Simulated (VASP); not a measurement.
# MgNiH (P4/mmm) in VASP: notebook

MgNiH is run at these levels: PBEsol; tasks: single point.

Program: VASP 6.6.1. These are calculated values, not measurements. Logs are shortened: lines on timing, memory, paths and dates and some standing lists are left out, and cuts for length are marked.

**1. The cell of the first run**

Symmetry: P4/mmm, No. 123, tetragonal system. The conventional cell has a = 3.067 Å, b = 3.067 Å, c = 3.214 Å, α = 90.00°, β = 90.00°, γ = 90.00°. Within 2.9 Å of Mg (site symmetry 4/mmm) lie 4 H at 2.17 Å and 8 Ni at 2.70 Å. Within 2.1 Å of Ni (site symmetry 4/mmm) lie 2 H at 1.61 Å. Within 2.2 Å of H (site symmetry 4/mmm) lie 2 Ni at 1.61 Å and 4 Mg at 2.17 Å.

**2. Single point, PBEsol**

INCAR reads:

```
SYSTEM = MgNiH
  ALGO = Normal
  EDIFF = 1E-7
  ENCUT = 520
  GGA = PS
  ISIF = 2
  ISMEAR = 0
  LASPH = .True.
  LCHARG = .True.
  LELF = .True.
  LREAL = .False.
  LVHAR = .True.
  LWAVE = .False.
  NBANDS = 14
  NELM = 60
  PREC = Accurate
  SIGMA = 0.1
```

KPOINTS reads:

```
k-points
0
Gamma
  14 14 14
  0 0 0
```

POSCAR reads:

```
MgNiH
1.0
    3.0667272411      0.0000000000      0.0000000000
    0.0000000000      3.0667272411      0.0000000000
    0.0000000000      0.0000000000      3.2140477833
Mg Ni H
1 1 1
Direct
    0.0000000000      0.0000000000      0.0000000000
    0.5000000000      0.5000000000      0.5000000000
    0.5000000000      0.5000000000      0.0000000000
```

Potentials or basis: VASP PAW PBE potentials, release 64 (Mg, Ni, H).

Command:

```
cat potpaw_PBE.64/Mg/POTCAR potpaw_PBE.64/Ni/POTCAR potpaw_PBE.64/H/POTCAR > POTCAR
mpirun -np 1 vasp_std > vasp.out
```

OUTCAR:

```text
SYSTEM = MgNiH
   EDIFF = 1E-7
   ENCUT = 520
   GGA = PS
   ISIF = 2
   ISMEAR = 0
   LASPH = .True.
   LREAL = .False.
   NELM = 60
   PREC = Accurate

 ion  position               nearest neighbor table
   1  0.000  0.000  0.000-   3 2.17   3 2.17   3 2.17   3 2.17   2 2.70   2 2.70   2 2.70   2 2.70
                             2 2.70   2 2.70   2 2.70   2 2.70
   2  0.500  0.500  0.500-   3 1.61   3 1.61   1 2.70   1 2.70   1 2.70   1 2.70   1 2.70   1 2.70
                             1 2.70   1 2.70
   3  0.500  0.500  0.000-   2 1.61   2 1.61   1 2.17   1 2.17   1 2.17   1 2.17

  LATTYP: Found a simple tetragonal cell.
 ALAT       =     3.0667272411
 C/A-ratio  =     1.0480383584

  Lattice vectors:

 A1 = (   3.0667272411,   0.0000000000,   0.0000000000)
 A2 = (   0.0000000000,   3.0667272411,   0.0000000000)
 A3 = (   0.0000000000,   0.0000000000,   3.2140477833)

Analysis of symmetry for initial positions (statically):
=====================================================================
 Subroutine PRICEL returns:
 Original cell was already a primitive cell.

 Routine SETGRP: Setting up the symmetry group for a
 simple tetragonal supercell.

 Subroutine GETGRP returns: Found 16 space group operations
 (whereof 16 operations were pure point group operations)
 out of a pool of 16 trial point group operations.

The static configuration has the point symmetry D_4h.

Analysis of symmetry for dynamics (positions and initial velocities):
=====================================================================
 Subroutine PRICEL returns:
 Original cell was already a primitive cell.

 Routine SETGRP: Setting up the symmetry group for a
 simple tetragonal supercell.

 Subroutine GETGRP returns: Found 16 space group operations
 (whereof 16 operations were pure point group operations)
 out of a pool of 16 trial point group operations.

The dynamic configuration has the point symmetry D_4h.

 Subroutine INISYM returns: Found 16 space group operations
 (whereof 16 operations are pure point group operations),
 and found     1 'primitive' translations

----------------------------------------------------------------------------------------

                                     Primitive cell

  volume of cell :      30.2275

  direct lattice vectors                    reciprocal lattice vectors
     3.066727241  0.000000000  0.000000000     0.326080516  0.000000000  0.000000000
     0.000000000  3.066727241  0.000000000     0.000000000  0.326080516  0.000000000
[... 101 lines left out ...]
   EFERMI =   0.00;   METHOD = LEGACY
   ISMEAR =     0;   SIGMA  =   0.10  broadening in eV -4-tet -1-fermi 0-gaus
   EFERMI_NEDOS =   21; number of points for ismear=-14 and -15
   IALGO  =     38    algorithm
   IMIX   =      4    mixing-type and parameters
     AMIX     =   0.40;   BMIX     =  1.00
     AMIX_MAG =   1.60;   BMIX_MAG =  1.00
  volume/ion in A,a.u.               =      10.08        68.00
  Fermi-wavevector in a.u.,A,eV,Ry     =   1.235725  2.335181 20.776309  1.527016
  Thomas-Fermi vector in A             =   2.370362
   LORBIT       =      0    0 simple, 1 ext, 2 COOP (PROOUT), +10 PAW based schemes
   GGA     = PS    functional components
   LHFCALC =     F    Hartree Fock is set to
   AEXX    =    0.0000 exact exchange contribution
   IVDW    =     0    specifies the selected vdW correction
   LEPSILON=     F    determine dielectric tensor
   LRPA    =     F    only Hartree local field effects (RPA)
 non-spin polarized calculation
 Gauss-broadening in eV      SIGMA  =   0.10
  energy-cutoff  :      520.00
  volume of cell :       30.23
 maximum number of plane-waves:       836
 NGX is ok and might be reduce to    24
   NGX = 11   NGY = 11   NGZ = 11

 number of electron      13.0000011 magnetization

 Free energy of the ion-electron system (eV)
  ---------------------------------------------------
  ext. energy  EPLUGINS =         0.00000000
  ---------------------------------------------------
  free energy    TOTEN  =       -11.80435523 eV

  energy without entropy =      -11.80063380  energy(sigma->0) =      -11.80249451

 E-fermi :   5.7427     XC(G=0): -11.1042

 val. band max:        5.7113582598   @ k =   0.1429   0.0000   0.2857
 cond. band min:       5.7547619050   @ k =   0.3571   0.3571   0.4286
 fundamental gap:      0.0434036452
 Fermi energy:         5.7427410108

 k-point     1 :       0.0000    0.0000    0.0000
  band No.  band energies     occupation
      1      -4.5665      2.00000
      2       1.7309      2.00000
      3       3.4969      2.00000
      4       4.2997      2.00000
      5       4.2997      2.00000
      6       4.7111      2.00000
      7      10.7694      0.00000
      8      11.1244      0.00000
      9      12.1431      0.00000
     10      12.1431      0.00000
     11      14.0611      0.00000
     12      17.2071      0.00000
     13      23.2631      0.00000
     14      25.5557      0.00000
[... 377 lines left out ...]
      1      -2.7447      2.00000
      2       2.1236      2.00000
      3       3.6158      2.00000
      4       3.9278      2.00000
      5       4.1564      2.00000
      6       4.2120      2.00000
      7       6.0621      0.00001
      8       9.1240      0.00000
      9      13.6272      0.00000
     10      13.6457      0.00000
     11      15.5303      0.00000
     12      18.8384      0.00000
     13      19.3243      0.00000
     14      21.6000      0.00000

 [... further k-points ...]

------------------------ aborting loop because EDIFF is reached ----------------------------------------

  FORCE on cell =-STRESS in cart. coord.  units (eV):
  Direction    XX          YY          ZZ          XY          YZ          ZX
  --------------------------------------------------------------------------------------
  -------------------------------------------------------------------------------------
  Total       -0.0064092     -0.0064092      0.0230738      0.0000000     -0.0000000      0.0000000
  in kB       -0.3397123     -0.3397123      1.2230018      0.0000000     -0.0000000      0.0000000
  external PRESSURE =       0.1811924 kB  Pullay stress =       0.0000000 kB

 VOLUME and BASIS-vectors are now :
 -----------------------------------------------------------------------------
  energy-cutoff  :      520.00
  volume of cell :       30.23
      direct lattice vectors                 reciprocal lattice vectors
     3.066727241  0.000000000  0.000000000     0.326080516  0.000000000  0.000000000
     0.000000000  3.066727241  0.000000000     0.000000000  0.326080516  0.000000000
     0.000000000  0.000000000  3.214047783     0.000000000  0.000000000  0.311134142

 POSITION                                       TOTAL-FORCE (eV/Angst)
 -----------------------------------------------------------------------------------
      0.00000      0.00000      0.00000         0.000000      0.000000      0.000000
      1.53336      1.53336      1.60702         0.000000      0.000000      0.000000
      1.53336      1.53336      0.00000         0.000000      0.000000      0.000000
 -----------------------------------------------------------------------------------
    total drift:                                0.000000     -0.000000     -0.000000

  FREE ENERGIE OF THE ION-ELECTRON SYSTEM (eV)
  ---------------------------------------------------
  free  energy   TOTEN  =       -11.8043552320 eV

  energy  without entropy=      -11.8006337954  energy(sigma->0) =      -11.80249451
```

stdout:

```text
POSCAR found type information on POSCAR MgNiH
 POSCAR found :  3 types and       3 ions
 scaLAPACK will be used
 -----------------------------------------------------------------------------
|                                                                             |
|                                                                             |
|     You enforced a specific xc type in the INCAR file but a different       |
|     I HOPE YOU KNOW WHAT YOU ARE DOING!                                     |
|                                                                             |
 -----------------------------------------------------------------------------

 LDA part: xc-table for (Slater+PW92), standard interpolation
 POSCAR, INCAR and KPOINTS ok, starting setup
 FFT: planning ... GRIDC
 FFT: planning ... GRID_SOFT
 FFT: planning ... GRID
 WAVECAR not read
 entering main loop
```

Wall time 1.8 min (1 thread of Intel Xeon Platinum 8375C at 2.90GHz (Ice Lake), shared host); peak memory 0.25 GiB.

Results:

| Property | Result |
| --- | --- |
| Free energy | -11.8044 eV |
| Pressure | 0.0 GPa |
| Band gap on the k mesh | zero (an odd number of electrons rules out a gap without spin polarisation) |

Caveat: the PAW data sets were made with another functional, which shifts forces and pressure a little. Spin polarisation is off, so any magnetic state and its effect on volume and gap are missing.

**3. Single point, PBEsol**

INCAR reads:

```
ALGO = Normal
EDIFF = 1E-7
ENCUT = 520
GGA = PS
ISIF = 2
ISMEAR = 0
LASPH = True
LCHARG = False
LREAL = False
LWAVE = False
NBANDS = 14
NELM = 100
PREC = Accurate
SIGMA = 0.1
```

KPOINTS reads:

```
k-points
0
Gamma
  14 14 14
```

POSCAR is that of step 2.

Potentials or basis: VASP PAW PBE potentials, release 64 (Mg, Ni, H).

Command:

```
cat potpaw_PBE.64/Mg/POTCAR potpaw_PBE.64/Ni/POTCAR potpaw_PBE.64/H/POTCAR > POTCAR
mpirun -np 1 vasp_std > vasp.out
```

OUTCAR:

```text
EDIFF = 1E-7
   ENCUT = 520
   GGA = PS
   ISIF = 2
   ISMEAR = 0
   LASPH = True
   LREAL = False
   NELM = 100
   PREC = Accurate

 ion  position               nearest neighbor table
   1  0.000  0.000  0.000-   3 2.17   3 2.17   3 2.17   3 2.17   2 2.70   2 2.70   2 2.70   2 2.70
                             2 2.70   2 2.70   2 2.70   2 2.70
   2  0.500  0.500  0.500-   3 1.61   3 1.61   1 2.70   1 2.70   1 2.70   1 2.70   1 2.70   1 2.70
                             1 2.70   1 2.70
   3  0.500  0.500  0.000-   2 1.61   2 1.61   1 2.17   1 2.17   1 2.17   1 2.17
[... 606 lines left out ...]

  FORCE on cell =-STRESS in cart. coord.  units (eV):
  Direction    XX          YY          ZZ          XY          YZ          ZX
  --------------------------------------------------------------------------------------
  -------------------------------------------------------------------------------------
  Total       -0.0064092     -0.0064092      0.0230738      0.0000000     -0.0000000      0.0000000
  in kB       -0.3397123     -0.3397123      1.2230018      0.0000000     -0.0000000      0.0000000
  external PRESSURE =       0.1811924 kB  Pullay stress =       0.0000000 kB

 VOLUME and BASIS-vectors are now :
 -----------------------------------------------------------------------------
  energy-cutoff  :      520.00
  volume of cell :       30.23
      direct lattice vectors                 reciprocal lattice vectors
     3.066727241  0.000000000  0.000000000     0.326080516  0.000000000  0.000000000
     0.000000000  3.066727241  0.000000000     0.000000000  0.326080516  0.000000000
     0.000000000  0.000000000  3.214047783     0.000000000  0.000000000  0.311134142

 POSITION                                       TOTAL-FORCE (eV/Angst)
 -----------------------------------------------------------------------------------
      0.00000      0.00000      0.00000         0.000000      0.000000      0.000000
      1.53336      1.53336      1.60702         0.000000      0.000000      0.000000
      1.53336      1.53336      0.00000         0.000000      0.000000      0.000000
 -----------------------------------------------------------------------------------
    total drift:                                0.000000     -0.000000     -0.000000

  FREE ENERGIE OF THE ION-ELECTRON SYSTEM (eV)
  ---------------------------------------------------
  free  energy   TOTEN  =       -11.8043552320 eV

  energy  without entropy=      -11.8006337954  energy(sigma->0) =      -11.80249451
```

Run time: 1.8 min. Hardware: 1 thread of Intel Xeon Platinum 8375C at 2.90GHz (Ice Lake), shared host; peak memory 0.26 GiB.

Results:

* Free energy: -11.8044 eV
* Pressure: 0.0 GPa
* Band gap on the k mesh: zero (an odd number of electrons rules out a gap without spin polarisation)

Caveat: the PAW data sets were made with another functional, which shifts forces and pressure a little. Spin polarisation is off, so any magnetic state and its effect on volume and gap are missing.

The gap in the log of VASP goes by the Fermi energy; the results here count the filled bands.